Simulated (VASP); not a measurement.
# MoS2: formation energy of a point defect

Aim: the formation energy and local structure of a point defect in MoS2. The start is a cell from a database of measured crystal structures.

Method: r2SCAN, no spin polarisation; plane waves and PAW (Mo, S), in the first sound run; inputs show where later runs differ, in VASP 6.6.1.

### Step 1. Starting point

It takes space group R3m (No. 160, trigonal). Conventional cell: a = 3.160 Å, b = 3.160 Å, c = 18.450 Å, α = 90.00°, β = 90.00°, γ = 120.00°. Mo has 6 S at 2.39 Å nearest. S has 3 Mo at 2.39 Å nearest. S has 3 Mo at 2.39 Å nearest. Farther neighbours and most contacts between anions are not listed.

As a file:

```cif
data_structure
_symmetry_space_group_name_H-M 'R3m:H'
_symmetry_Int_Tables_number 160
_cell_length_a 3.1600
_cell_length_b 3.1600
_cell_length_c 18.4500
_cell_angle_alpha 90.000
_cell_angle_beta 90.000
_cell_angle_gamma 120.000
_cell_volume 159.55
loop_
_atom_site_label
_atom_site_type_symbol
_atom_site_symmetry_multiplicity
_atom_site_Wyckoff_symbol
_atom_site_fract_x
_atom_site_fract_y
_atom_site_fract_z
_atom_site_occupancy
Mo1 Mo 3 a 0.00000 0.00000 0.00000 1
S1 S 3 a 0.33333 0.66667 0.08367 1
S2 S 3 a 0.00000 0.00000 0.25000 1
```

### Step 2. The host at zero pressure

The later steps need the crystal at this functional's own lattice; a raised cutoff keeps the stress reliable while the cell changes.

File INCAR:

```
SYSTEM = MoS2
PREC = Accurate
ENCUT = 350
EDIFF = 1E-06
NELM = 120
ISMEAR = 0
SIGMA = 0.05
LREAL = .FALSE.
ALGO = Normal
METAGGA = R2SCAN
LASPH = .TRUE.
NBANDS = 15
LORBIT = 11
LWAVE = .FALSE.
LCHARG = .FALSE.
KPAR = 4
IBRION = 2
NSW = 40
ISIF = 3
EDIFFG = -0.02
POTIM = 0.4
```

File POSCAR:

```
MoS2
1.0
    1.5800000000      0.9122134253      6.1500000000
   -1.5800000000      0.9122134253      6.1500000000
    0.0000000000     -1.8244268506      6.1500000000
Mo S
1 2
Direct
    0.0000000000      0.0000000000      0.0000000000
    0.4170000000      0.4170000000      0.4170000000
    0.2500000000      0.2500000000      0.2500000000
```

File KPOINTS:

```
Automatic mesh
0
Gamma
7 7 7
0 0 0
```

The projector-augmented-wave data sets are Mo and S (PBE family, release 64).

On the command line:

```console
> mpirun -np 4 vasp_std
```

Log:

```text
[banner, memory and clock lines left out]
running    4 mpi-ranks, on    1 nodes
[...]
|                                                                             |
|               ----> ADVICE to this user running VASP <----                  |
|                                                                             |
|     You enforced a specific xc type in the INCAR file but a different       |
|     [... a line on the potential file left out ...]
|     I HOPE YOU KNOW WHAT YOU ARE DOING!                                     |
|                                                                             |

 LDA part: xc-table for (None), standard interpolation
 POSCAR, INCAR and KPOINTS ok, starting setup
[...]
entering main loop
       N       E                     dE             d eps       ncg     rms          rms(c)
DAV:   1     0.365482675853E+02    0.36548E+02   -0.64905E+03  1344   0.775E+02
DAV:   2    -0.455300968979E+02   -0.82078E+02   -0.77659E+02  1721   0.188E+02
DAV:   3    -0.493075286852E+02   -0.37774E+01   -0.37573E+01  1642   0.428E+01
DAV:   4    -0.493467378174E+02   -0.39209E-01   -0.39190E-01  1810   0.485E+00
[...]
DAV:  12    -0.449558717074E+02   -0.15985E-04   -0.10198E-05  1754   0.292E-02    0.301E-02
DAV:  13    -0.449558791242E+02   -0.74167E-05   -0.10029E-05  1747   0.262E-02    0.298E-03
DAV:  14    -0.449558791398E+02   -0.15674E-07   -0.45924E-07  1346   0.513E-03
   1 F= -.44955879E+02 E0= -.44955879E+02  d E =-.449559E+02
[... from here on, the cycles between the ionic steps are left out ...]
   2 F= -.44926509E+02 E0= -.44926509E+02  d E =0.293703E-01
   3 F= -.44975044E+02 E0= -.44975044E+02  d E =-.191645E-01
   4 F= -.44975044E+02 E0= -.44975044E+02  d E =-.191644E-01
   5 F= -.44976267E+02 E0= -.44976267E+02  d E =-.122321E-02
   6 F= -.44976905E+02 E0= -.44976905E+02  d E =-.186140E-02
   7 F= -.44977906E+02 E0= -.44977906E+02  d E =-.100114E-02
   8 F= -.44979948E+02 E0= -.44979948E+02  d E =-.304348E-02
   9 F= -.44980042E+02 E0= -.44980042E+02  d E =-.313684E-02
  10 F= -.44980640E+02 E0= -.44980640E+02  d E =-.373463E-02
  11 F= -.44981133E+02 E0= -.44981133E+02  d E =-.493527E-03
  12 F= -.44982258E+02 E0= -.44982258E+02  d E =-.161882E-02
[...]
hard stop encountered!  aborting job ...
[...]
|     The electronic self-consistency was not achieved in the given           |
[...]
soft stop encountered!  aborting job ...
  13 F= -.44984430E+02 E0= -.44984430E+02  d E =-.998838E-16
 deleting file STOPCAR
```

Elapsed: 21 min, on 4 MPI ranks of AMD EPYC 7R13 (Zen 3), shared host; peak memory 0.96 GiB.

Lines that name or quote the potential files are left out of all logs, and their timing lines are given in words.

Step by step:

| step | energy less that of the first step (eV) | largest force (eV/Å) | pressure (GPa) | volume (Å³) |
| --- | --- | --- | --- | --- |
| 1 | 0.0000 | 0.4482 | 4.58 | 53.18 |
| 2 | 0.0294 | 0.9667 | -5.92 | 56.36 |
| 3 | -0.0192 | 0.1553 | 0.18 | 54.38 |
| 4 | -0.0192 | 0.1419 | 0.28 | 54.35 |
| 5 | -0.0204 | 0.0948 | 0.17 | 54.54 |
| 6 | -0.0210 | 0.0597 | 0.05 | 54.78 |
| 7 | -0.0220 | 0.0455 | -0.03 | 54.92 |
| 8 | -0.0241 | 0.1174 | -0.24 | 55.35 |
| 9 | -0.0242 | 0.3735 | -0.59 | 56.20 |
| 10 | -0.0248 | 0.2554 | -0.44 | 55.80 |
| 11 | -0.0253 | 0.2321 | -0.35 | 55.85 |
| 12 | -0.0264 | 0.1612 | -0.12 | 55.99 |

| conventional cell, symmetrised | before | after | change |
| --- | --- | --- | --- |
| a (Å) | 3.160 | 3.186 | +0.8 % |
| b (Å) | 3.160 | 3.186 | +0.8 % |
| c (Å) | 18.450 | 19.104 | +3.5 % |
| volume (Å³/atom) | 17.73 | 18.66 | +5.3 % |

The atoms that moved most (Å, as changes of fractional coordinates times the final cell):

| atom | dx | dy | dz | length |
| --- | --- | --- | --- | --- |
| S3 | 0.000 | 0.000 | 0.040 | 0.040 |
| S2 | 0.000 | 0.000 | -0.039 | 0.039 |

Final coordinates:

```xyz
3
Lattice="1.5931 0.9198 6.3681 -1.5931 0.9198 6.3681 0.0000 -1.8396 6.3681" Properties=species:S:1:pos:R:3 pbc="T T T"
Mo    0.0000    0.0000   -0.0015
S     0.0000    0.0000    7.9276
S     0.0000    0.0000    4.8165
```

The stop cut the electronic loop of the last step short, so that step is set aside; the step before it may be unsound too where the loop had begun to diverge.

The run met its time limit with a largest force of 0.16 eV/Å at its last finished step, so it is continued.

### Step 3. Going on with the relaxation

The relaxation goes on from where it stopped.

INCAR, as its differences from that of step 2:

```diff
@@ -20,2 +20,2 @@
 EDIFFG = -0.02
-POTIM = 0.4
+POTIM = 0.25
```

File POSCAR:

```
MoS2
1.0
    1.5904816296      0.9182649970      6.4213911288
   -1.5904816296      0.9182649970      6.4213911288
    0.0000000000     -1.8365299940      6.4213911288
Mo S
1 2
Direct
    0.9999228690      0.9999228690      0.9999228690
    0.4149607258      0.4149607258      0.4149607258
    0.2521164052      0.2521164052      0.2521164052
```

KPOINTS is that of step 2.

On the command line:

```console
> mpirun -np 4 vasp_std
```

Log:

```text
[banner, memory and clock lines left out]
running    4 mpi-ranks, on    1 nodes
 distrk:  each k-point on    1 cores,    4 groups
 distr:  one band on    1 cores,    1 groups

 POSCAR found type information on POSCAR MoS
 POSCAR found :  2 types and       3 ions
 [... a notice as in an earlier step ...]

 LDA part: xc-table for (None), standard interpolation
 POSCAR, INCAR and KPOINTS ok, starting setup
 FFT: planning ... GRIDC
 FFT: planning ... GRID_SOFT
 FFT: planning ... GRID
 WAVECAR not read
 entering main loop
       N       E                     dE             d eps       ncg     rms          rms(c)
DAV:   1     0.372965721703E+02    0.37297E+02   -0.64661E+03  1328   0.775E+02
DAV:   2    -0.453515999990E+02   -0.82648E+02   -0.77796E+02  1699   0.185E+02
DAV:   3    -0.494436185842E+02   -0.40920E+01   -0.40680E+01  1649   0.440E+01
DAV:   4    -0.494892263191E+02   -0.45608E-01   -0.45582E-01  1803   0.517E+00
DAV:   5    -0.494900925734E+02   -0.86625E-03   -0.86621E-03  1747   0.685E-01    0.255E+01
DAV:   6    -0.453987541533E+02    0.40913E+01   -0.65901E+00  1642   0.203E+01    0.102E+01
DAV:   7    -0.450716531412E+02    0.32710E+00   -0.21337E+00  1530   0.147E+01    0.776E+00
DAV:   8    -0.449777632334E+02    0.93890E-01   -0.26229E-01  1782   0.461E+00    0.865E-01
DAV:   9    -0.449831765126E+02   -0.54133E-02   -0.24857E-02  1677   0.132E+00    0.444E-01
DAV:  10    -0.449829495716E+02    0.22694E-03   -0.14908E-03  1768   0.272E-01    0.137E-01
DAV:  11    -0.449829462443E+02    0.33274E-05   -0.42354E-04  1741   0.133E-01    0.485E-02
DAV:  12    -0.449829705999E+02   -0.24356E-04   -0.24214E-05  1691   0.410E-02    0.312E-02
DAV:  13    -0.449829758708E+02   -0.52709E-05   -0.78536E-06  1691   0.226E-02    0.135E-02
DAV:  14    -0.449829763403E+02   -0.46958E-06   -0.98284E-07  1535   0.933E-03
   1 F= -.44982976E+02 E0= -.44982976E+02  d E =-.449830E+02
 curvature:   0.00 expect dE= 0.000E+00 dE for cont linesearch  0.000E+00
 trial: gam= 0.00000 g(F)=  0.396E-02 g(S)=  0.432E-02 ort = 0.000E+00 (trialstep = 0.100E+01)
 search vector abs. value=  0.829E-02
 bond charge predicted
       N       E                     dE             d eps       ncg     rms          rms(c)
DAV:   1    -0.449875756939E+02   -0.45998E-02   -0.22573E-01  1425   0.308E+00    0.778E-01
DAV:   2    -0.449861979820E+02    0.13777E-02   -0.10583E-02  1712   0.680E-01    0.447E-01
DAV:   3    -0.449856775190E+02    0.52046E-03   -0.14934E-03  1768   0.287E-01    0.231E-01
DAV:   4    -0.449855392461E+02    0.13827E-03   -0.45423E-04  1705   0.182E-01    0.808E-02
DAV:   5    -0.449855468399E+02   -0.75938E-05   -0.40414E-05  1684   0.655E-02    0.761E-02
DAV:   6    -0.449855512498E+02   -0.44099E-05   -0.17393E-05  1621   0.340E-02    0.126E-02
DAV:   7    -0.449855502980E+02    0.95183E-06   -0.18864E-06  1667   0.113E-02
   2 F= -.44985550E+02 E0= -.44985550E+02  d E =-.257396E-02
[...]
3 F= -.44986000E+02 E0= -.44986000E+02  d E =-.302330E-02
[...]
4 F= -.44986399E+02 E0= -.44986399E+02  d E =-.399238E-03
[...]
5 F= -.44986413E+02 E0= -.44986413E+02  d E =-.413741E-03
[...]
6 F= -.44986425E+02 E0= -.44986425E+02  d E =-.425188E-03
[...]
7 F= -.44986426E+02 E0= -.44986426E+02  d E =-.425872E-03
 curvature:  -0.89 expect dE=-0.639E-04 dE for cont linesearch -0.216E-06
 trial: gam= 0.12535 g(F)=  0.712E-04 g(S)=  0.536E-06 ort =-0.133E-04 (trialstep = 0.101E+01)
 search vector abs. value=  0.799E-04
 bond charge predicted
       N       E                     dE             d eps       ncg     rms          rms(c)
DAV:   1    -0.449864662871E+02   -0.40181E-04   -0.31135E-03  1320   0.332E-01    0.327E-02
DAV:   2    -0.449864745894E+02   -0.83023E-05   -0.92659E-05  1845   0.684E-02    0.169E-02
DAV:   3    -0.449864734336E+02    0.11557E-05   -0.28851E-06  1655   0.126E-02    0.117E-02
DAV:   4    -0.449864728552E+02    0.57848E-06   -0.10963E-06  1045   0.662E-03
   8 F= -.44986473E+02 E0= -.44986473E+02  d E =-.473473E-04
 trial-energy change:   -0.000047  1 .order   -0.000046   -0.000071   -0.000022
 step:   1.4677(harm=  1.4677)  dis= 0.00151  next Energy=   -44.986477 (dE=-0.514E-04)
 reached required accuracy - stopping structural energy minimisation
```

It took 13 min on 4 MPI ranks; peak memory 1.1 GiB.

From OUTCAR (step 3):

```text
ion  position               nearest neighbor table
   1  1.000  1.000  1.000-   3 2.41   3 2.41   3 2.41   2 2.42   2 2.42   2 2.42
   2  0.415  0.415  0.415-   1 2.42   1 2.42   1 2.42
   3  0.252  0.252  0.252-   1 2.41   1 2.41   1 2.41

  LATTYP: Found a trigonal (rhomboedric) cell.
 ALAT       =     6.6788551749
 COS(alpha) =     0.8865816676

 Subroutine GETGRP returns: Found  6 space group operations
 (whereof  6 operations were pure point group operations)

The static configuration has the point symmetry C_3v.

 Found     44 irreducible k-points:

   k-points           NKPTS =     44   k-points in BZ     NKDIM =     44   number of bands    NBANDS=     15

   dimension x,y,z NGX =    42 NGY =   42 NGZ =   42
   dimension x,y,z NGXF=    84 NGYF=   84 NGZF=   84

   ENCUT  =  350.0 eV  25.72 Ry    5.07 a.u.  10.19 10.19 10.19*2*pi/ulx,y,z

   NELECT =      18.0000    total number of electrons

 k-points in reciprocal lattice and weights: Automatic mesh
   0.00000000  0.00000000  0.00000000       0.003
   0.14285714 -0.00000000  0.00000000       0.017
   0.28571429  0.00000000  0.00000000       0.017
   0.42857143 -0.00000000  0.00000000       0.017
   0.14285714  0.14285714  0.00000000       0.017
   0.28571429  0.14285714  0.00000000       0.035
   0.42857143  0.14285714  0.00000000       0.035
  -0.42857143  0.14285714 -0.00000000       0.035
  -0.28571429  0.14285714 -0.00000000       0.035
[...]
0.42857143  0.42857143  0.42857143       0.006
  -0.42857143  0.42857143  0.42857143       0.017

 average (electrostatic) potential at core
       1 -43.3643       2 -89.6976       3 -89.6957

 E-fermi :   5.2722

 k-point     1 :       0.0000    0.0000    0.0000
  band No.  band energies     occupation
    ...
      5       1.6842      2.00000
      6       2.8388      2.00000
      7       2.8388      2.00000
      8       3.6507      2.00000
      9       4.1039      2.00000
     10       7.3924      0.00000
     11       7.3924      0.00000
     12       7.7031      0.00000
     13       7.7031      0.00000
     14      11.3453      0.00000
    ...

 k-point     2 :       0.1429   -0.0000    0.0000
  band No.  band energies     occupation
    ...
      5       1.8900      2.00000
      6       2.0029      2.00000
      7       2.3930      2.00000
      8       3.8237      2.00000
      9       4.0990      2.00000
     10       6.9419      0.00000
     11       7.3623      0.00000
     12       7.3976      0.00000
     13       7.8517      0.00000
     14      12.5155      0.00000
    ...

 k-point     3 :       0.2857    0.0000    0.0000
  band No.  band energies     occupation
    ...
      5       0.6298      2.00000
      6       1.6329      2.00000
      7       2.7553      2.00000
      8       3.2427      2.00000
      9       3.5326      2.00000
     10       6.6122      0.00000
     11       6.9351      0.00000
     12       8.1451      0.00000
     13       8.5209      0.00000
     14      12.9934      0.00000
    ...

  Total        0.0038260      0.0038260      0.0425843      0.0000000      0.0000000     -0.0000000
  in kB        0.1091312      0.1091312      1.2146655      0.0000000      0.0000000     -0.0000000
  external PRESSURE =       0.4776426 kB  Pullay stress =       0.0000000 kB

  energy-cutoff  :      350.00
  volume of cell :       56.17
      direct lattice vectors                 reciprocal lattice vectors
     1.592654905  0.919519738  6.392481578     0.313941205  0.181254039  0.052144590
    -1.592654905  0.919519738  6.392481578    -0.313941205  0.181254039  0.052144590
     0.000000000 -1.839039476  6.392481578     0.000000000 -0.362508078  0.052144590

 POSITION                                       TOTAL-FORCE (eV/Angst)
 -----------------------------------------------------------------------------------
      0.00000      0.00000      0.00201        -0.000000     -0.000000     -0.001987
      0.00000      0.00000      7.94973        -0.000000     -0.000000     -0.011922
      0.00000      0.00000      4.83962         0.000000      0.000000      0.013909
 -----------------------------------------------------------------------------------
    total drift:                                0.000000      0.000000     -0.001167

  FREE ENERGIE OF THE ION-ELECTRON SYSTEM (eV)
  ---------------------------------------------------
  free  energy   TOTEN  =       -44.9864728552 eV

  energy  without entropy=      -44.9864728552  energy(sigma->0) =      -44.98647286

 reached required accuracy - stopping structural energy minimisation

 total charge
# of ion       s       p       d       tot
------------------------------------------
    1        0.414   0.603   4.407   5.424
    2        1.356   2.356   0.000   3.713
    3        1.356   2.357   0.000   3.713
--------------------------------------------------
tot          3.127   5.316   4.407  12.850

[... 3 further parts left out ...]
```

CONTCAR:

```
MoS2
   1.00000000000000
     1.5926549047727554    0.9195197380060512    6.3924815779741024
    -1.5926549047727554    0.9195197380060512    6.3924815779741024
     0.0000000000000000   -1.8390394760121025    6.3924815779741024
  Mo              S
     1     2
Direct
     0.0001046192130381    0.0001046192130381    0.0001046192130381
     0.4145352396147911    0.4145352396147911    0.4145352396147911
     0.2523601411721725    0.2523601411721725    0.2523601411721725
```

This run has no spin polarisation, so a moment on Mo, if there is one, isn't seen. The gap is read on the k-mesh alone, so it is an upper bound where the band edges lie off the mesh. The PAW data sets were made with PBE, which is usual practice but a small mismatch for other functionals. The data set Mo keeps the semicore shell frozen, which is cheaper and a little less accurate. The run keeps the 6 symmetry operations of its start, so it cannot find a distortion of lower symmetry.

The steps of the relaxation:

| step | energy less that of the first step (eV) | largest force (eV/Å) | pressure (GPa) | volume (Å³) |
| --- | --- | --- | --- | --- |
| 1 | 0.0000 | 0.3309 | -0.91 | 56.27 |
| 2 | -0.0026 | 0.0759 | 0.90 | 55.84 |
| 3 | -0.0030 | 0.0382 | 0.40 | 55.96 |
| 4 | -0.0034 | 0.0311 | 0.14 | 56.10 |
| 5 | -0.0034 | 0.0493 | -0.03 | 56.18 |
| 6 | -0.0034 | 0.0416 | 0.01 | 56.15 |
| 7 | -0.0035 | 0.0400 | 0.01 | 56.15 |
| 8 | -0.0035 | 0.0139 | 0.05 | 56.17 |

| conventional cell, symmetrised | before | after | change |
| --- | --- | --- | --- |
| a (Å) | 3.181 | 3.185 | +0.1 % |
| b (Å) | 3.181 | 3.185 | +0.1 % |
| c (Å) | 19.264 | 19.177 | -0.5 % |
| volume (Å³/atom) | 18.76 | 18.72 | -0.2 % |

The relaxed structure:

```xyz
3
Lattice="1.5927 0.9195 6.3925 -1.5927 0.9195 6.3925 0.0000 -1.8390 6.3925" Properties=species:S:1:pos:R:3 pbc="T T T"
Mo    0.0000    0.0000   19.1795
S     0.0000    0.0000    7.9497
S     0.0000    0.0000    4.8396
```

Numbers from this step:

```yaml
electronic_cycles: 46
electrons: 18
free_energy_toten: -44.99 eV
fermi_energy: 5.272 eV
labelled_metallic_from_the_levels_on_this_mesh: no
gap_on_the_k_mesh: 1.340 eV
least_direct_gap_on_the_k_mesh: 2.198 eV
```

The run ended after 8 ionic steps, 0.003 eV below its first step, once forces and stress met EDIFFG = -0.02.

(Continued in part 2 of 3.)

[Lines on the potential files, build, host, timing and source positions are cut from VASP's logs without a mark.]

[Logs are printed without paths, hosts, clocks, repeated set-up lines and the standing remarks that a program may print on its own settings, such as how far it seeks lower states.]

[Hosts, paths, dates, database ids (printed as entryN), source tags and the programs' standing remarks are cut or masked in the printed files.]

[In band tables of VASP the shares of atoms and orbitals are scaled to a sum of 1 inside the atoms' spheres.]

[Runs that stopped without an error message from VASP are left out.]
